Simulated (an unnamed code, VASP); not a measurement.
# Rb (bcc): VASP beside the unnamed code

Wanted: the spread between two codes on one cell, functional and k mesh. The cell is taken from a series of runs on this material, whose earlier steps may have relaxed, scaled, displaced or heated it; both programs get it as it stands.

Method: plane waves, with VASP 6.6.1 beside it; r2SCANh with an exact-exchange share of 0.1, in the unnamed code.

### Step 1. The structure

It takes space group Im-3m (No. 229, cubic). Conventional cell: a = 5.730 Å, b = 5.730 Å, c = 5.730 Å, α = 90.00°, β = 90.00°, γ = 90.00°.

### Step 2. The unnamed code: single point, r2SCANh with an exact-exchange share of 0.1

The unnamed code runs on its PAW soft_1 files.

A single point takes one fixed geometry, so differences don't come from the geometry; what else differs is listed under the comparison.

Input file input.yaml:

```yaml
crystal:
  lattice:
    - [-2.865162593, 2.865162593, 2.865162593]
    - [2.865162593, -2.865162593, 2.865162593]
    - [2.865162593, 2.865162593, -2.865162593]
  atoms:
    - { symbol: Rb, position: [0.0, 0.0, 0.0] }
basis:
  ecutwfc: 500
  xc_grid: 2
hamiltonian:
  xc: r2scanh
  pseudopotentials: { kind: paw, paw: { folder: soft_1 } }
kpoints:
  mp_grid: { grid: [6, 6, 6] }
scf:
  occupations: { method: fermi_dirac, width: 0.05 }
  max_iter: 150
output:
  forces: true
  stress: true
checkpoint:
  write: "../Rb.r2scanh.run"
  compress: false
  write_wavefunctions: false
  write_every: 100000
```

The run is started by

```console
> dft run input.yaml --threads 8 --pin off --max-ram 13189MiB --backend cpu --events-out ev --progress --plain --runs-dir out
```

Numbers of over 12 decimals in the logs are rounded to 6 here.

Output:

```text
Warning: output.stress: scf.convergence.dr2_threshold = 1e-7 eV (the SCF's general default) is looser than the 1e-10 eV advised for a printed stress (1e-10 eV for each atom of the cell: 1). What an SCF threshold leaves in a stress goes as its square root, and in the free energy as the threshold itself, and one threshold admits the most on a small cell: [figures from the program's tests cut] Set scf.convergence.dr2_threshold to 1e-10 eV or tighter. The threshold is an SCF's pass mark: one that does not reach it within its budget of iterations ends unconverged, or closes short of it on a stop that the run arms, and scf.convergence.dr2_threshold's page says what that costs each kind of run
Warning: output.stress: scf.exx.energy_threshold = 1e-6 eV is looser than the 1e-8 eV advised for a stress under a hybrid functional (1e-8 eV for each atom of the cell: 1). Every SCF of the exchange loop can meet its threshold on dr2 while the loop round them stops early: no threshold on dr2 bounds what that leaves in the stress. Set scf.exx.energy_threshold to 1e-8 eV or tighter. The threshold is the loop's pass mark: a loop that does not reach it within its budget of cycles ends unconverged, and scf.exx.energy_threshold's page has the law
Engine: dft, x86_64-unknown-linux-gnu
Pseudopotentials: kind: paw
Pseudopotential: Rb, paw, valence charge 9, recommended cutoff 500 eV (meta_gga), soft_1/Rb.paw
Functional definition: r2SCANh
  parameter a = 0.1
  parameter k0 = 0.174
  parameter k1 = 0.065
  parameter a1 = 4.9479
  exchange = (1 - a)*r2scan_x(k0 = k0, k1 = k1, a1 = a1) + a*exact_x
  correlation = r2scan_c
Crystal: 1 atoms, lattice volume = 94.082 Å³
Basis set: ecut = 500 eV, 2347 PW (Γ), exchange–correlation on 80×80×80 points (8 copies of the dense FFT grid, shifted against one another)
Bands: 9, of which v1, the nominal top of the filled ones, is band 5 counted from 1 (4 counted from 0)
Symmetry: 48 space group operations
Space group: Im-3m (ITA 229), of the structure as read, at distance tolerance 4.5e-5 Å
k-points: 16 of 216
Non-local potential: Rb, projectors of the file, l = 0: 3, l = 1: 2, l = 2: 2
PAW form: soft (Blöchl's): semilocal exchange-correlation on the pseudo side does not see the compensation charge
PAW frozen core: Rb, regenerated for the run's functional, and the local potential with it (the file was generated under x = pbe(κ = 0.804, μ = 0.219515), c = pbe(β = 0.066725))
PAW one-centre angular grid: Rb, 302 points (default); XC on 160 Gauss nodes
Initial density: superposition of atomic densities (chi_scale 0.1, normalization cell)
Initial wavefunctions: pseudopotential atomic-orbital guess
Functional: x = r2scan, c = r2scan; τ floored in thin density (d = 2e-4 eV/Å³), warm-up for x = 0.9 r2scan + 0.1 exact, c = r2scan; τ floored in thin density (d = 2e-4 eV/Å³)
iter 1 solved again at ethr=2.51e-4 eV; its pass at ethr=1.00e-1 eV (dr2=2.26e-2 eV) is discarded
SCF iter   1: F=—  HF=-3277.981321 eV  |F-HF|=—  |Δ(HF+E_count)|=         —  Δρ=3.69e-3  dr2=2.42e-2  dr2_τ=9.33e-4  ethr=2.51e-4  ⟨swp⟩=8.8  Hψ=1203  notcnv=0
preconditioner: auto → none  [insulator: Δε(μ)=0.246 eV  Ē_g=3.869 eV  σ=0.050 eV  W_gap=0.55  n_scr=12 (ndim 8)  ℏωp=3.8 eV  f_vac=0.000  D(μ)=2.21/eV (n_scr^D=12)]
SCF iter   2: F=—  HF=-3277.997023 eV  |F-HF|=—  |Δ(HF+E_count)|=   1.57e-2  Δρ=1.74e-3  dr2=3.92e-3  dr2_τ=4.73e-4  ethr=2.51e-4  ⟨swp⟩=4.0  Hψ=419  notcnv=0
iter 3 solved again at ethr=3.54e-6 eV; its pass at ethr=4.36e-5 eV (dr2=3.19e-4 eV) is discarded
SCF iter   3: F=—  HF=-3278.001104 eV  |F-HF|=—  |Δ(HF+E_count)|=   4.08e-3  Δρ=5.79e-4  dr2=3.18e-4  dr2_τ=1.05e-5  ethr=3.54e-6  ⟨swp⟩=2.0  Hψ=570  notcnv=0
SCF iter   4: F=—  HF=-3278.001691 eV  |F-HF|=—  |Δ(HF+E_count)|=   5.88e-4  Δρ=6.84e-5  dr2=4.04e-6  dr2_τ=1.43e-7  ethr=3.53e-6  ⟨swp⟩=3.1  Hψ=342  notcnv=0
SCF iter   5: F=—  HF=-3278.001694 eV  |F-HF|=—  |Δ(HF+E_count)|=   2.31e-6  Δρ=2.71e-5  dr2=7.33e-7  dr2_τ=5.83e-8  ethr=4.49e-8  ⟨swp⟩=3.6  Hψ=310  notcnv=0
SCF iter   6: F=—  HF=-3278.001693 eV  |F-HF|=—  |Δ(HF+E_count)|=   8.55e-7  Δρ=6.11e-6  dr2=3.76e-8  dr2_τ=1.39e-9  ethr=8.14e-9  ⟨swp⟩=2.9  Hψ=257  notcnv=0
SCF iter   7: F=-3278.001693 eV  HF=-3278.001693 eV  |F-HF|=7.37e-11  |Δ(HF+E_count)|=   1.13e-8  Δρ=7.77e-7  dr2=3.67e-10  dr2_τ=3.05e-10  ethr=4.18e-10  ⟨swp⟩=3.1  Hψ=259  notcnv=0
SCF 1 converged in 7 iterations: F = -3278.001693 eV  dr2 = 3.67e-10
  greatest PAW one-centre occupation: 0.975 electrons in one spin orbital (limit 2), on the Rb atom at site 0 (counted from 0), in its partial waves of l = 0
Initial density: handed on by an earlier stage of this run
Initial wavefunctions: those handed on with the density
Functional: x = 0.9 r2scan + 0.1 exact, c = r2scan; τ floored in thin density (d = 2e-4 eV/Å³)
Frozen-core exchange: fock
iter 1 solved again at ethr=1.68e-8 eV; its pass at ethr=1.00e-1 eV (dr2=1.51e-6 eV) is discarded
SCF iter   1: F=—  HF=-3277.886814 eV  |F-HF|=—  |Δ(HF+E_count)|=         —  Δρ=1.14e-4  dr2=3.05e-6  dr2_τ=8.28e-6  ethr=1.68e-8  ⟨swp⟩=10.6  Hψ=1151  notcnv=0
preconditioner: auto → none  [insulator: Δε(μ)=0.342 eV  Ē_g=4.297 eV  σ=0.050 eV  W_gap=0.56  n_scr=12 (ndim 8)  ℏωp=3.8 eV  f_vac=0.000  D(μ)=2.19/eV (n_scr^D=12)]
SCF iter   2: F=—  HF=-3277.886830 eV  |F-HF|=—  |Δ(HF+E_count)|=   1.61e-5  Δρ=5.66e-5  dr2=6.12e-7  dr2_τ=3.72e-7  ethr=1.68e-8  ⟨swp⟩=3.7  Hψ=303  notcnv=0  defer=1
SCF iter   3: F=-3277.886831 eV  HF=-3277.886831 eV  |F-HF|=1.01e-8  |Δ(HF+E_count)|=   1.14e-6  Δρ=7.04e-6  dr2=1.15e-8  dr2_τ=7.41e-9  ethr=6.79e-9  ⟨swp⟩=3.2  Hψ=328  notcnv=0  defer=2
SCF 2 converged in 3 iterations: F = -3277.886831 eV  dr2 = 1.15e-8
hybrid outer 1: dexx = +1.310e-5 eV, tail = 6.23e-8 eV
Frozen-core exchange: fock
SCF iter   1: F=—  HF=-3277.886832 eV  |F-HF|=—  |Δ(HF+E_count)|=         —  Δρ=8.57e-6  dr2=1.43e-8  dr2_τ=9.82e-9  ethr=3.46e-9  ⟨swp⟩=7.4  Hψ=549  notcnv=0
preconditioner: auto → none  [insulator: Δε(μ)=0.343 eV  Ē_g=4.299 eV  σ=0.050 eV  W_gap=0.56  n_scr=12 (ndim 8)  ℏωp=3.8 eV  f_vac=0.000  D(μ)=2.19/eV (n_scr^D=12)]
SCF iter   2: F=-3277.886832 eV  HF=-3277.886832 eV  |F-HF|=7.34e-9  |Δ(HF+E_count)|=   1.10e-8  Δρ=4.41e-6  dr2=3.42e-9  dr2_τ=1.90e-9  ethr=1.59e-10  ⟨swp⟩=3.2  Hψ=304  notcnv=0  defer=4
SCF 3 converged in 2 iterations: F = -3277.886832 eV  dr2 = 3.42e-9
  Residual-converged pass: ⟨swp⟩=3.1  Hψ=247  notcnv=0  max |occ|·‖R‖ = 2.4e-6 eV (tolerance 2.4e-6 eV)  dr2=3.39e-9  dr2_τ=1.89e-9  dr2_onsite=1.78e-9  max |Δocc| = 1.0e-12
hybrid outer 2: dexx = +3.292e-10 eV, tail = 1.42e-8 eV, Δε = 1.44e-4 eV (about 8.10e-5 eV left of the loop's levels)
hybrid SCF converged: 2 outer / 5 inner (+7 warm-up), last move |dexx| = 3.29e-10 eV, tail = 1.42e-8 eV
Stability not checked: this state was not tested for a lower state beside it, because the functional holds exact exchange (a hybrid, or Hartree-Fock), whose exchange loop this test does not read (fock_operator; see scf.lower_state_search)
Free energy (F): -3277.886832 eV
Frozen-core exchange: fock
Harris-Foulkes:  -3277.886832 eV  (|F-HF|=7.34e-9)
Internal energy: -3277.871526 eV  (E = F + TS)
E sigma→0 (E₀):  -3277.879179 eV
Entropy (-TS):   -0.015306 eV (-15.306 meV/atom)
Fermi energy:    1.911793 eV
--- Per-component energies (eV) ---
  E_band       = -131.829150
  E_kinetic    = 179.493688
  E_local      = -717.351684  (includes V_loc(G=0)·N_el)
  E_nonlocal   = 186.742097
  E_hartree    = 199.384919
  E_xc         = -105.848087
  E_vxc        = -126.259136  (∫ρ·V_xc dr)
  E_exx        = -9.191659  (= α·E_x^exact, valence–valence)
  E_paw        = -2640.463357  (= ΣΔE_a)
  E_vpaw       = -41.551837  (= ΣTr[D̂ρ^β])
  E_aug_tail   = -0.000009  (compensation charges beyond the density's cutoff)
  E_vtau       = 6.711267  (kinetic-family band-sum trace: ∫τ·v_τ [+ j·A + Jᵃ·Aᵃ] dr)
  E_ewald      = -370.371423
  E_core_change = -0.266010  (= ΣΔE_core)
  E_smearing   = -0.015306  (= −TS)
  E_closure    = -0.000000  (closes the sum)
  Σ components = -3277.886832   (vs F -3277.886832, Δ=0.00e0)
--- Forces (eV/Å), atoms counted from 1 ---
  atom   1  Rb     0.00000000    -0.00000000     0.00000000
  max |Σ_I F_I| component: 1.02e-30 eV/Å
--- Stress (GPa, compression-positive) ---
        0.054907      -0.000000       0.000000
        0.000000       0.054907      -0.000000
       -0.000000      -0.000000       0.054907
  P = ⅓ Tr σ = 0.0549 GPa (0.549 kbar)
--- Band table (eV; the first three rows and the last of 16) ---
  k-point 0: bands = ["-29.2743", "-12.3455", "-12.3455", "-12.3455", "-0.4629", "6.2161", "6.2161"]
  k-point 1: bands = ["-29.2734", "-12.3682", "-12.3527", "-12.3455", "-0.0980", "5.4885", "5.7721"]
  k-point 2: bands = ["-29.2714", "-12.4126", "-12.3671", "-12.3454", "0.9345", "4.0307", "5.1969"]
  k-point 15: bands = ["-29.2674", "-12.4076", "-12.4076", "-12.4076", "3.4372", "3.4372", "5.4917"]
  guard bands above this table: 2 of the run's 9 bands. The solve was not asked for them (output.publish_guard_bands: true or output.eigenvalues: true publishes all)
```

It took 9.7 s on 8 threads of AMD EPYC 7B13 (Zen 3), shared host; peak memory 1.9 GiB.

The run ends at a pressure of 0.05 GPa.

### Step 3. VASP: single point, r2SCANh with an exact-exchange share of 0.1

The same cell, functional, mesh and smearing now go to VASP, with its own data sets.

Lines of VASP's logs that name or quote its potential files are left out.

The run reads the wave functions of an earlier VASP run, which isn't shown here.

Input file INCAR:

```
SYSTEM = Rb
PREC = Accurate
ENCUT = 400
EDIFF = 1E-06
NELM = 100
ISMEAR = -1
SIGMA = 0.05
LREAL = .FALSE.
ALGO = Normal
LHFCALC = .TRUE.
AEXX = 0.1
METAGGA = R2SCAN
LASPH = .TRUE.
NBANDS = 10
PRECFOCK = Fast
LORBIT = 11
LWAVE = .FALSE.
LCHARG = .FALSE.
KPAR = 8
ISIF = 2
```

Input file POSCAR:

```
Rb
1.0
   -2.8651625930      2.8651625930      2.8651625930
    2.8651625930     -2.8651625930      2.8651625930
    2.8651625930      2.8651625930     -2.8651625930
Rb
1
Direct
    0.0000000000      0.0000000000      0.0000000000
```

Input file KPOINTS:

```
Automatic mesh
0
Gamma
6 6 6
0 0 0
```

The projector-augmented-wave data sets are Rb_sv (PBE family, release 64).

The run is started by

```console
> mpirun -np 8 vasp_std
```

Output:

```text
[banner, memory and clock lines left out]
running    8 mpi-ranks, on    1 nodes
 distrk:  each k-point on    1 cores,    8 groups
 distr:  one band on    1 cores,    1 groups

 POSCAR found type information on POSCAR Rb
 POSCAR found :  1 types and       1 ions
|                                                                             |
|           W    W    AA    RRRRR   N    N  II  N    N   GGGG   !!!           |
|           W    W   A  A   R    R  NN   N  II  NN   N  G    G  !!!           |
|           W    W  A    A  R    R  N N  N  II  N N  N  G       !!!           |
|           W WW W  AAAAAA  RRRRR   N  N N  II  N  N N  G  GGG   !            |
|           WW  WW  A    A  R   R   N   NN  II  N   NN  G    G                |
|           W    W  A    A  R    R  N    N  II  N    N   GGGG   !!!           |
|                                                                             |
|     For optimal performance we recommend to set                             |
|       NCORE = 2 up to number-of-cores-per-socket                            |
|     NCORE specifies how many cores store one orbital (NPAR=cpu/NCORE).      |
|     This setting can greatly improve the performance of VASP for DFT.       |
|     The default, NCORE=1 might be grossly inefficient on modern             |
|     multi-core architectures or massively parallel machines. Do your        |
|     Unfortunately you need to use the default for GW and RPA                |
|     calculations (for HF NCORE is supported but not extensively tested      |
|     yet).                                                                   |
|                                                                             |

|                                                                             |
|               ----> ADVICE to this user running VASP <----                  |
|                                                                             |
|     You enforced a specific xc type in the INCAR file but a different       |
|     [... a line on the potential file left out ...]
|     I HOPE YOU KNOW WHAT YOU ARE DOING!                                     |
|                                                                             |

 LDA part: xc-table for (None), standard interpolation
 found WAVECAR, reading the header
 POSCAR, INCAR and KPOINTS ok, starting setup
 FFT: planning ... GRIDC
 FFT: planning ... GRID_SOFT
 FFT: planning ... GRID
 reading WAVECAR
 the WAVECAR file was read successfully
 initial charge from wavefunction
 entering main loop
       N       E                     dE             d eps       ncg     rms          rms(c)
DAV:   1    -0.127307837669E+02   -0.12731E+02   -0.29896E-01   322   0.474E+00    0.804E-01
DAV:   2    -0.127339423314E+02   -0.31586E-02   -0.15388E-02   496   0.659E-01    0.476E-01
DAV:   3    -0.127347183009E+02   -0.77597E-03   -0.53499E-04   410   0.185E-01    0.308E-01
DAV:   4    -0.127350728921E+02   -0.35459E-03   -0.20248E-04   444   0.109E-01    0.201E-01
DAV:   5    -0.127352318020E+02   -0.15891E-03   -0.56350E-05   384   0.658E-02    0.131E-01
DAV:   6    -0.127353003413E+02   -0.68539E-04   -0.23710E-05   362   0.444E-02    0.850E-02
DAV:   7    -0.127353293122E+02   -0.28971E-04   -0.96354E-06   362   0.292E-02    0.550E-02
DAV:   8    -0.127353413010E+02   -0.11989E-04   -0.42529E-06   334   0.192E-02    0.356E-02
DAV:   9    -0.127353461639E+02   -0.48629E-05   -0.19193E-06   354   0.128E-02    0.229E-02
DAV:  10    -0.127353480745E+02   -0.19106E-05   -0.83615E-07   334   0.838E-03    0.147E-02
DAV:  11    -0.127353487888E+02   -0.71429E-06   -0.38018E-07   328   0.556E-03
   1 F= -.12735349E+02 E0= -.12727702E+02  d E =-.152934E-01
```

From OUTCAR (step 3):

```text
ion  position               nearest neighbor table
   1  0.000  0.000  0.000-

  LATTYP: Found a body centered cubic cell.
 ALAT       =     5.7303251860

 Subroutine GETGRP returns: Found 48 space group operations
 (whereof 48 operations were pure point group operations)

The static configuration has the point symmetry O_h .

 Found     16 irreducible k-points:

   k-points           NKPTS =     16   k-points in BZ     NKDIM =    216   number of bands    NBANDS=     10

   dimension x,y,z NGX =    32 NGY =   32 NGZ =   32
   dimension x,y,z NGXF=    64 NGYF=   64 NGZF=   64

   ENCUT  =  400.0 eV  29.40 Ry    5.42 a.u.   8.09  8.09  8.09*2*pi/ulx,y,z

   NELECT =       9.0000    total number of electrons

 k-points in reciprocal lattice and weights: Automatic mesh
   0.00000000  0.00000000  0.00000000       0.005
   0.16666667  0.00000000  0.00000000       0.056
   0.33333333  0.00000000  0.00000000       0.056
   0.50000000  0.00000000  0.00000000       0.028
   0.16666667  0.16666667  0.00000000       0.111
   0.33333333  0.16666667  0.00000000       0.222
   0.33333333  0.33333333  0.00000000       0.037
   0.16666667  0.16666667  0.16666667       0.037
   0.33333333  0.16666667  0.16666667       0.056
[...]
0.50000000  0.50000000  0.33333333       0.056
   0.50000000  0.50000000  0.50000000       0.005

  exchange ACFDT corr.  =         0.00000000  see jH, gK, PRB 81, 115126

 average (electrostatic) potential at core
       1 -43.4838

 E-fermi :   0.0324

 k-point     1 :       0.0000    0.0000    0.0000
  band No.  band energies     occupation
      1     -31.1216      2.00000
      2     -14.2089      2.00000
      3     -14.2089      2.00000
      4     -14.2089      2.00000
      5      -2.3394      2.00000
      6       4.3351      0.00000
      7       4.3351      0.00000
      8       4.3351      0.00000
      9       5.3006      0.00000
     10       5.3006      0.00000

 k-point     2 :       0.1667    0.0000    0.0000
  band No.  band energies     occupation
      1     -31.1206      2.00000
      2     -14.2317      2.00000
      3     -14.2161      2.00000
      4     -14.2088      2.00000
      5      -1.9767      2.00000
      6       3.6081      0.00000
      7       3.8915      0.00000
      8       4.6372      0.00000
      9       5.0170      0.00000
     10       5.1641      0.00000

 k-point     3 :       0.3333    0.0000    0.0000
  band No.  band energies     occupation
      1     -31.1186      2.00000
      2     -14.2762      2.00000
      3     -14.2305      2.00000
      4     -14.2088      2.00000
      5      -0.9495      2.00000
      6       2.1492      0.00000
      7       3.3156      0.00000
      8       5.1590      0.00000
      9       5.2191      0.00000
     10       5.5021      0.00000

  Total        0.0293165      0.0293165      0.0293165      0.0000000      0.0000000     -0.0000000
  in kB        0.4992464      0.4992464      0.4992464      0.0000000      0.0000000     -0.0000000
  external PRESSURE =       0.4992464 kB  Pullay stress =       0.0000000 kB

  energy-cutoff  :      400.00
  volume of cell :       94.08
      direct lattice vectors                 reciprocal lattice vectors
    -2.865162593  2.865162593  2.865162593     0.000000000  0.174510166  0.174510166
     2.865162593 -2.865162593  2.865162593     0.174510166  0.000000000  0.174510166
     2.865162593  2.865162593 -2.865162593     0.174510166  0.174510166  0.000000000

 POSITION                                       TOTAL-FORCE (eV/Angst)
 -----------------------------------------------------------------------------------
      0.00000      0.00000      0.00000        -0.000000     -0.000000     -0.000000
 -----------------------------------------------------------------------------------
    total drift:                                0.000000      0.000000      0.000000

  FREE ENERGIE OF THE ION-ELECTRON SYSTEM (eV)
  ---------------------------------------------------
  free  energy   TOTEN  =       -12.7353487888 eV

  energy  without entropy=      -12.7200553570  energy(sigma->0) =      -12.72770207

 total charge
# of ion       s       p       d       tot
------------------------------------------
    1        1.960   5.404   0.004   7.368

[... 3 further parts left out ...]
```

The k-mesh is coarse for unscreened exact exchange, which converges slowly with it. The k-mesh is coarse for a metal.

### Step 4. Differences

Known differences besides the potentials themselves: exact exchange at q = 0 is treated differently, which shows on coarse meshes; VASP keeps PBE cores, the unnamed code makes them for the functional; the cutoff is 500 eV in the unnamed code and 400 eV in VASP; VASP takes a coarser grid for exact exchange (PRECFOCK = Fast). Total energies have different zeros and are not compared.

Both answers:

| quantity | unnamed code | VASP | difference |
| --- | --- | --- | --- |
| pressure (GPa) | 0.05 | 0.05 | 0.00 |

### Step 5. Results

```yaml
difference_in_pressure_single_point_r2scanh_with_an_exact_exchange_share_of_0p1: 0.0050 GPa
```

The difference in pressure is 0.0050 GPa (single point, r2SCANh with an exact-exchange share of 0.1), within the 1 GPa picked in this series as the mark of a large difference. How closely two codes agree says nothing of how well the functional describes the real material.

[Lines on the potential files, build, host, timing and source positions are cut from VASP's logs without a mark.]

[Logs are printed without paths, hosts, clocks, repeated set-up lines and the standing remarks that a program may print on its own settings, such as how far it seeks lower states.]

[Hosts, paths, dates, database ids (printed as entryN), source tags and the programs' standing remarks are cut or masked in the printed files.]

[VASP runs that did not converge can be left out without a line of their own.]
